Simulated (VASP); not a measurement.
# RbIO$_{3}$ in VASP 6.6.1, single-point calculation

INCAR

```
PREC = Accurate
EDIFF = 1E-7
NSW = 0
SIGMA = 0.02
LWAVE = .FALSE.
ENCUT = 520
IBRION = -1
GGA = QQ
LCHARG = .FALSE.
ISIF = 2
ISMEAR = -1
LASPH = .TRUE.
NBANDS = 25
NELM = 50
LREAL = .FALSE.
```

KPOINTS

```
KPOINTS created by Atomic Simulation Environment
0
Gamma
6 6 6
0 0 0
```

POSCAR

```
Rb I  O
 1.0000000000000000
     3.2019061059655454    1.8486213521831345    2.6360561161495557
    -3.2019061059655454    1.8486213521831345    2.6360561161495557
     0.0000000000000000   -3.6972427044142075    2.6360561161159368
 Rb  I   O
   1   1   3
Cartesian
  0.0000000000000001 -0.0000000000246050  4.0589586730464546
  0.0000000000000000 -0.0000000000000427  0.0070504140129950
 -1.8143420600696827  1.0475108767724641  1.7860517112552712
  0.0000000000000000 -2.0950217535774094  1.7860517112362213
  1.8143420600696827  1.0475108767724641  1.7860517112552714
```

The recommended PBE PAW datasets give the neutral cell 34 valence electrons.

Command

```
mpirun -np 1 vasp_std
```

Standard output (part)

```
POSCAR found type information on POSCAR RbI O
 POSCAR found :  3 types and       5 ions
|     EEEEEEE  RRRRRR   RRRRRR   OOOOOOO  RRRRRR      ###     ###     ###     |
|     E        R     R  R     R  O     O  R     R     ###     ###     ###     |
|     E        R     R  R     R  O     O  R     R     ###     ###     ###     |
|     EEEEE    RRRRRR   RRRRRR   O     O  RRRRRR       #       #       #      |
|     E        R    R   R    R   O     O  R    R      ###     ###     ###     |
|     EEEEEEE  R     R  R     R  OOOOOOO  R     R     ###     ###     ###     |
|     Error: One of the selected functionals does not exist.                  |
|       ---->  I REFUSE TO CONTINUE WITH THIS SICK JOB ... BYE!!! <----       |
```

VASP stopped before the first electronic step.

The fault: unknown functional word.

The run took about 0.8 s on one core of a shared host (Intel Xeon Platinum 8488C).
